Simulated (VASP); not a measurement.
Input of a VASP 6.6.1 run:

The input INCAR:

```
SYSTEM = SmNiC2
PREC = Accurate
ENCUT = 520
EDIFF = 1E-6
ISMEAR = 0
SIGMA = 0.022
LREAL = .False.
LASPH = .True.
NELM = 120
ALGO = Normal
ISIF = 2
LWAVE = .False.
LCHARG = .False.
ISPIN = 2
MAGMOM = 5 1 0 0
LORBIT = 11
LMAXMIX = 6
GGA = PE
NBANDS = 29
```

KPOINTS

```
regular mesh
0
Gamma
  7 7 7
  0 0 0
```

Contents of POSCAR:

```
SmNiC2
1.0
    3.7546733400      0.0000000000      0.0000000000
    0.0000000000      2.2501404000      3.0249769100
    0.0000000000     -2.2501404000      3.0249769100
Sm Ni C
1 1 2
Direct
    0.0000000000      0.0004010700      0.0004010700
    0.5000000000      0.6113575600      0.6113575600
    0.5000000000      0.1501371400      0.4531042400
    0.5000000000      0.4531042400      0.1501371400
```

Potentials or basis: VASP PAW PBE potentials, release 64 (Sm, Ni, C).

Run with:

```sh
$ cat potpaw_PBE.64/Sm/POTCAR potpaw_PBE.64/Ni/POTCAR potpaw_PBE.64/C/POTCAR > POTCAR
$ mpirun -np 1 vasp_std > vasp.out
```

Problem. Estimate the net moment.

Solution. 5.75 μB per cell.

Problem. Estimate the site moments.

Solution. Sm +5.35; Ni -0.00; C -0.01 μB.

Stress tensor (GPa, compression positive):
```
3.39 0.00 0.00
0.00 4.96 0.00
0.00 0.00 3.79
```

Caveat: the magnetic or orbital state may not be the lowest. The state reached can hang on the start; a lower one may exist.

Run time: the PBE single point behind this (4 atoms in its input) needed 5.6 min (wall time) on one MPI rank of Intel Xeon Platinum 8488C (Sapphire Rapids). The host was shared, so the time is rough.
